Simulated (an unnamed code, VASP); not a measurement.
**TlCl in two plane-wave programs**

One calculation is typed for both programs; each brings its own data sets. How far apart do they land? The structure shown is the end of the unnamed-code relaxation below.

Method: plane waves, with VASP 6.6.1 beside it; HSE06, in the unnamed code.

## (1) The structure

The structure is cubic, space group Pm-3m (No. 221). Conventional cell: a = 3.887 Å, b = 3.887 Å, c = 3.887 Å, α = 90.00°, β = 90.00°, γ = 90.00°. Nearest to Tl lie 8 Cl at 3.37 Å. Cl has 8 Tl at 3.37 Å nearest. Farther neighbours and most contacts between anions are not listed.

## (2) the unnamed code: relaxation, HSE06

The unnamed code runs on its default PAW (the set named soft_2) files.

This run makes the geometry at which the two programs are then compared.

input.yaml reads:

```yaml
crystal:
  lattice:
    - [3.834, 0.0, 0.0]
    - [0.0, 3.834, 0.0]
    - [0.0, 0.0, 3.834]
  atoms:
    - { symbol: Tl, position: [0.0, 0.0, 0.0] }
    - { symbol: Cl, position: [0.5, 0.5, 0.5] }
kpoints:
  mp_grid: { grid: [4, 4, 4] }
hamiltonian:
  xc: hse06
scf:
  occupations: { method: gaussian, width: 0.02 }
output:
  forces: true
  stress: true
  eigenvalues: true
relax:
  adjacent_minimum: "off"
  f_tol: 0.005
  max_steps: 15
  cell: { stress_tol: 0.03 }
```

The run is started by

```
> dft run input.yaml --threads 4 --pin off --max-ram 8192MiB --backend cpu --events-out ev --progress --plain --runs-dir out
```

Numbers of over 12 decimals in the logs are rounded to 6 here.

The log of the run:

```text
Engine: dft, aarch64-unknown-linux-gnu
Pseudopotentials: kind: paw
Pseudopotential: Tl, paw, valence charge 13, recommended cutoff 420 eV (normal), Tl.paw
Pseudopotential: Cl, paw, valence charge 7, recommended cutoff 420 eV (normal), Cl.paw
Functional definition: HSE06
  parameter a = 0.25
  parameter omega = 0.11/bohr
  exchange = pbe_x - a*pbe_x_sr(omega) + a*exact_x_sr(omega)
  correlation = pbe_c
Crystal: 2 atoms, lattice volume = 56.358 Å³
Basis set: ecut = 420 eV, 1141 PW (Γ), exchange–correlation on 54×54×54 points (8 copies of the dense FFT grid, shifted against one another)
Bands: 14, of which v1, the nominal top of the filled ones, is band 10 counted from 1 (9 counted from 0)
Symmetry: 48 space group operations
Space group: Pm-3m (ITA 221), of the structure as read, at distance tolerance 3.8e-5 Å
k-points: 10 of 64
Non-local potential: Tl, projectors of the file, l = 0: 2, l = 1: 2, l = 2: 2, l = 3: 1
Non-local potential: Cl, projectors of the file, l = 0: 2, l = 1: 2, l = 2: 2
PAW form: soft (Blöchl's): semilocal exchange-correlation on the pseudo side does not see the compensation charge
PAW frozen core: Tl, regenerated for the run's functional, and the local potential with it (the file was generated under x = pbe(κ = 0.804, μ = 0.219515), c = pbe(β = 0.066725))
PAW frozen core: Cl, regenerated for the run's functional, and the local potential with it (the file was generated under x = pbe(κ = 0.804, μ = 0.219515), c = pbe(β = 0.066725))
PAW one-centre angular grid: Tl, 590 points (default); XC on 64 Gauss nodes
PAW one-centre angular grid: Cl, 110 points (default); XC on 64 Gauss nodes
Initial density: superposition of atomic densities (neutral atoms: chi_scale 0, normalization atom), corrected by the library's trained network
Initial wavefunctions: pseudopotential atomic-orbital guess
Functional: x = pbe(κ = 0.804, μ = 0.219515), c = pbe(β = 0.066725), warm-up for x = pbe(κ = 0.804, μ = 0.219515) + 0.25 (exact − pbe) at short range (hse, ω = 0.207870 Å⁻¹), c = pbe(β = 0.066725); HSE06 as pw.x's `hse` composes it (authors' and Libxc's form: `xc: wpbeh`)
SCF iter   1: F=—  HF=-12525.591756 eV  |F-HF|=—  |Δ(HF+E_count)|=         —  Δρ=1.15e-3  dr2=1.09e-3  ethr=1.77e-3  ⟨swp⟩=8.8  Hψ=591  notcnv=0
preconditioner: auto → none  [insulator: Δε(μ)=2.057 eV  Ē_g=13.496 eV  σ=0.020 eV  W_gap=1.00  n_scr=6 (ndim 8)  ℏωp=22.1 eV  f_vac=0.000  D(μ)=0.00/eV (n_scr^D=0)]
SCF iter   2: F=-12525.591666 eV  HF=-12525.591752 eV  |F-HF|=8.56e-5  |Δ(HF+E_count)|=   4.85e-6  Δρ=3.77e-4  dr2=1.20e-4  ethr=5.45e-6  ⟨swp⟩=4.7  Hψ=443  notcnv=0  defer=3
SCF 1 stopped early in 2 iterations: F = -12525.591666 eV  dr2 = 1.20e-4
  greatest PAW one-centre occupation: 0.967 electrons in one spin orbital (limit 2), on the Tl atom at site 0 (counted from 0), in its partial waves of l = 2
Initial density: handed on by an earlier stage of this run
Initial wavefunctions: those handed on with the density
Functional: x = pbe(κ = 0.804, μ = 0.219515) + 0.25 (exact − pbe) at short range (hse, ω = 0.207870 Å⁻¹), c = pbe(β = 0.066725); HSE06 as pw.x's `hse` composes it (authors' and Libxc's form: `xc: wpbeh`)
Exchange kernel: α = 0.2500, screened, ω = 0.2079 Å⁻¹, Wigner–Seitz truncation, v(0) = 1030.4553 eV·Å³, q-mesh 4×4×4, nearest image of the exchange supercell L = 15.34 Å, pair-density grid 18×18×18, without the augmentation charges, whose exchange is taken in its separable form by FFT convolution over the k-point mesh (sized by the pseudopotential files, 25×25×25 at the most), smooth part of the exact exchange by density-matrix convolution
Frozen-core exchange: fock
SCF iter   1: F=—  HF=-12529.751374 eV  |F-HF|=—  |Δ(HF+E_count)|=         —  Δρ=5.10e-3  dr2=1.70e-2  ethr=5.99e-6  ⟨swp⟩=5.5  Hψ=637  notcnv=0
preconditioner: auto → none  [insulator: Δε(μ)=2.876 eV  Ē_g=15.434 eV  σ=0.020 eV  W_gap=1.00  n_scr=6 (ndim 8)  ℏωp=22.1 eV  f_vac=0.000  D(μ)=0.00/eV (n_scr^D=0)]
SCF iter   2: F=—  HF=-12529.745378 eV  |F-HF|=—  |Δ(HF+E_count)|=   6.00e-3  Δρ=1.74e-3  dr2=1.53e-3  ethr=5.99e-6  ⟨swp⟩=3.0  Hψ=403  notcnv=0
SCF iter   3: F=—  HF=-12529.749171 eV  |F-HF|=—  |Δ(HF+E_count)|=   3.79e-3  Δρ=8.78e-4  dr2=4.57e-4  ethr=5.58e-6  ⟨swp⟩=3.2  Hψ=320  notcnv=0
iter 4 solved again at ethr=6.83e-8 eV; its pass at ethr=2.19e-6 eV (dr2=1.37e-5 eV) is discarded
SCF iter   4: F=—  HF=-12529.749017 eV  |F-HF|=—  |Δ(HF+E_count)|=   1.54e-4  Δρ=1.65e-4  dr2=1.75e-5  ethr=6.83e-8  ⟨swp⟩=3.1  Hψ=508  notcnv=0
SCF iter   5: F=-12529.749035 eV  HF=-12529.749036 eV  |F-HF|=1.01e-6  |Δ(HF+E_count)|=   1.91e-5  Δρ=4.05e-5  dr2=1.88e-6  ethr=6.83e-8  ⟨swp⟩=3.0  Hψ=265  notcnv=0
SCF 2 stopped early in 5 iterations: F = -12529.749035 eV  dr2 = 1.88e-6
[...]
iter 2 solved again at ethr=1.05e-9 eV; its pass at ethr=2.75e-8 eV (dr2=2.09e-7 eV) is discarded
SCF iter   2: F=—  HF=-12529.755940 eV  |F-HF|=—  |Δ(HF+E_count)|=   2.71e-6  Δρ=1.98e-5  dr2=2.35e-6  ethr=1.05e-9  ⟨swp⟩=2.4  Hψ=557  notcnv=0
[...]
SCF 11 stopped early in 5 iterations: F = -12529.755973 eV  dr2 = 2.20e-8
hybrid outer 1: dexx = +3.367e-5 eV, tail = 1.64e-7 eV
[...]
Exchange kernel: α = 0.2500, screened, ω = 0.2079 Å⁻¹, Wigner–Seitz truncation, v(0) = 1031.9729 eV·Å³, q-mesh 4×4×4, nearest image of the exchange supercell L = 15.55 Å, pair-density grid 18×18×18, without the augmentation charges, whose exchange is taken in its separable form by FFT convolution over the k-point mesh (sized by the pseudopotential files, 25×25×25 at the most), smooth part of the exact exchange by density-matrix convolution
Frozen-core exchange: fock
iter 1 solved again at ethr=2.83e-10 eV; its pass at ethr=1.00e-1 eV (dr2=5.66e-8 eV) is discarded
SCF iter   1: F=—  HF=-12529.756237 eV  |F-HF|=—  |Δ(HF+E_count)|=         —  Δρ=5.22e-5  dr2=2.76e-7  ethr=2.83e-10  ⟨swp⟩=15.9  Hψ=1294  notcnv=2
preconditioner: auto → none  [insulator: Δε(μ)=3.444 eV  Ē_g=15.901 eV  σ=0.020 eV  W_gap=1.00  n_scr=6 (ndim 8)  ℏωp=21.7 eV  f_vac=0.000  D(μ)=0.00/eV (n_scr^D=0)]
SCF iter   2: F=—  HF=-12529.756238 eV  |F-HF|=—  |Δ(HF+E_count)|=   1.36e-6  Δρ=2.47e-5  dr2=4.23e-8  ethr=2.83e-10  ⟨swp⟩=3.1  Hψ=309  notcnv=0  defer=1
iter 3 solved again at ethr=1.35e-11 eV; its pass at ethr=2.11e-10 eV (dr2=2.70e-9 eV) is discarded
SCF iter   3: F=—  HF=-12529.756238 eV  |F-HF|=—  |Δ(HF+E_count)|=   4.66e-7  Δρ=5.84e-6  dr2=2.67e-9  ethr=1.35e-11  ⟨swp⟩=3.0  Hψ=693  notcnv=0  defer=40
SCF iter   4: F=—  HF=-12529.756238 eV  |F-HF|=—  |Δ(HF+E_count)|=   2.66e-8  Δρ=1.06e-6  dr2=1.16e-10  ethr=1.33e-11  ⟨swp⟩=5.1  Hψ=445  notcnv=0  defer=16
SCF iter   5: F=—  HF=-12529.756238 eV  |F-HF|=—  |Δ(HF+E_count)|=  9.00e-10  Δρ=3.00e-7  dr2=2.51e-11  ethr=1.00e-12  ⟨swp⟩=3.0  Hψ=287  notcnv=0
SCF iter   6: F=-12529.756238 eV  HF=-12529.756238 eV  |F-HF|=2.10e-9  |Δ(HF+E_count)|=  6.00e-11  Δρ=3.94e-8  dr2=1.16e-12  ethr=1.00e-12  ⟨swp⟩=2.0  Hψ=240  notcnv=0
SCF 13 converged in 6 iterations: F = -12529.756238 eV  dr2 = 1.16e-12
hybrid outer 1: dexx = +3.288e-7 eV, tail = 3.46e-9 eV
Exchange kernel: α = 0.2500, screened, ω = 0.2079 Å⁻¹, Wigner–Seitz truncation, v(0) = 1031.9729 eV·Å³, q-mesh 4×4×4, nearest image of the exchange supercell L = 15.55 Å, pair-density grid 18×18×18, without the augmentation charges, whose exchange is taken in its separable form by FFT convolution over the k-point mesh (sized by the pseudopotential files, 25×25×25 at the most), smooth part of the exact exchange by density-matrix convolution
Frozen-core exchange: fock
SCF iter   1: F=—  HF=-12529.756239 eV  |F-HF|=—  |Δ(HF+E_count)|=         —  Δρ=4.86e-7  dr2=3.11e-11  ethr=8.66e-11  ⟨swp⟩=14.1  Hψ=659  notcnv=1
SCF iter   2: F=-12529.756239 eV  HF=-12529.756239 eV  |F-HF|=5.46e-11  |Δ(HF+E_count)|=  3.46e-11  Δρ=1.75e-7  dr2=2.99e-12  ethr=1.00e-12  ⟨swp⟩=2.0  Hψ=240  notcnv=0
SCF 14 converged in 2 iterations: F = -12529.756239 eV  dr2 = 2.99e-12
  Residual-converged pass: ⟨swp⟩=4.0  Hψ=376  notcnv=0  max |occ|·‖R‖ = 9.6e-9 eV (tolerance 1.0e-8 eV)  dr2=3.00e-12  dr2_onsite=2.81e-13  max |Δocc| = 0.0e0
hybrid outer 2: dexx = +2.717e-11 eV, tail = 6.96e-12 eV, Δε = 1.40e-5 eV (about 5.94e-7 eV left of the loop's levels)
relax step   5: F+E_penalty+E_count = -12529.75623871 eV  Δ(F+E_penalty+E_count) = -2.667e-4 eV  max|allowed force component| = 6.564e-31 eV/Å  Δτ_max = 0.0000 Å  P = +0.001 GPa  Ω = 58.714 Å³  stress off target by 8.67e-4 GPa  SCF on the basis re-selected at this cell (its energy is not comparable with the rows above)  (8 SCF iters)
basis re-selected at this cell: Δ(F+E_penalty+E_count) = -2.667e-4 eV, ΔP = -0.001 GPa vs the last step (what re-selecting the basis moved, of the pressure what is left beyond the Pulay correction that the steps carried, after the strain that the cell walked since its last selection, with what the two solves' SCF thresholds leave and, on support functions, any second-order correction that the steps lacked; it is no m [...]
hybrid SCF converged: 2 outer / 8 inner (+0 warm-up), last move |dexx| = 2.72e-11 eV, tail = 6.96e-12 eV
Stability not checked: this state was not tested for a lower state beside it, because the functional holds exact exchange (a hybrid, or Hartree-Fock), whose exchange loop this test does not read (fock_operator; see scf.lower_state_search)
Free energy (F): -12529.756239 eV
Frozen-core exchange: fock
Harris-Foulkes:  -12529.756239 eV  (|F-HF|=5.46e-11)
Internal energy: -12529.756239 eV  (E = F + TS)
E sigma→0 (E₀):  -12529.756239 eV
Fermi energy:    5.575738 eV
--- Per-component energies (eV) ---
  E_band       = -76.838279
  E_kinetic    = 493.238353
  E_local      = -1223.254764  (includes V_loc(G=0)·N_el)
  E_nonlocal   = 345.416401
  E_hartree    = 435.012969
  E_xc         = -269.958603
  E_vxc        = -210.714524  (∫ρ·V_xc dr)
  E_exx        = -43.056986  (= α·E_x^exact, valence–valence)
  E_paw        = -10851.397571  (= ΣΔE_a)
  E_vpaw       = -265.435827  (= ΣTr[D̂ρ^β])
  E_aug_tail   = 0.000123  (compensation charges beyond the density's cutoff)
  E_ewald      = -1416.148941
  E_core_change = 0.392779  (= ΣΔE_core)
  E_smearing   = -0.000000  (= −TS)
  E_closure    = -0.000000  (closes the sum)
  Σ components = -12529.756239   (vs F -12529.756239, Δ=0.00e0)
--- Forces (eV/Å), atoms counted from 1 ---
  atom   1  Tl     0.00000000     0.00000000     0.00000000
  atom   2  Cl     0.00000000    -0.00000000    -0.00000000
  max |Σ_I F_I| component: 1.32e-30 eV/Å
--- Stress (GPa, compression-positive) ---
        0.000867      -0.000000      -0.000000
        0.000000       0.000867      -0.000000
       -0.000000      -0.000000       0.000867
  P = ⅓ Tr σ = 0.0009 GPa (0.009 kbar)
--- Band table (eV; the first three rows and the last of 10) ---
  k-point 0: bands = [... 6 lower, -0.4859, 2.4140, 2.4140, 2.4140, 12.9255, 12.9255, 12.9255, 12.9432]
  k-point 1: bands = [... 6 lower, -1.0364, 2.6132, 2.6132, 3.0460, 9.4173, 12.3031, 12.3031, 13.3408]
  k-point 2: bands = [... 6 lower, -1.5183, 2.8266, 2.8266, 4.0968, 7.0547, 11.6895, 11.6895, 13.9944]
  k-point 9: bands = [... 6 lower, 1.8729, 1.8729, 1.8729, 2.0310, 7.5775, 7.5775, 7.5775, 17.9539]
--- Relaxed structure (4 steps of the walk, 4 accepted, 1 SCFs on fresh bases) ---
  F+E_penalty+E_count = -12529.75623871 eV   max|allowed force component| = 6.564e-31 eV/Å   (the final SCF, on the basis selected at the relaxed cell)
  cell:  # Å, volume = 58.7141 Å³
    - [3.886698, 0, 0]
    - [0, 3.886698, 0.0]
    - [0, 0.0, 3.886698]
  atoms:
    - { symbol: Tl, position: [0, 0, 0] }
    - { symbol: Cl, position: [0.5, 0.5, 0.5] }
```

It took 19 s on 4 threads of Arm Neoverse V2, shared host; peak memory 0.79 GiB.

(Part 1 of 2 ends here.)

[Lines on the potential files, build, host, timing and source positions are cut from VASP's logs without a mark.]

[Logs are printed without paths, hosts, clocks, repeated set-up lines and the standing remarks that a program may print on its own settings, such as how far it seeks lower states.]

[Hosts, paths, dates, database ids (printed as entryN), source tags and the programs' standing remarks are cut or masked in the printed files.]

[VASP runs that did not converge can be left out without a line of their own.]
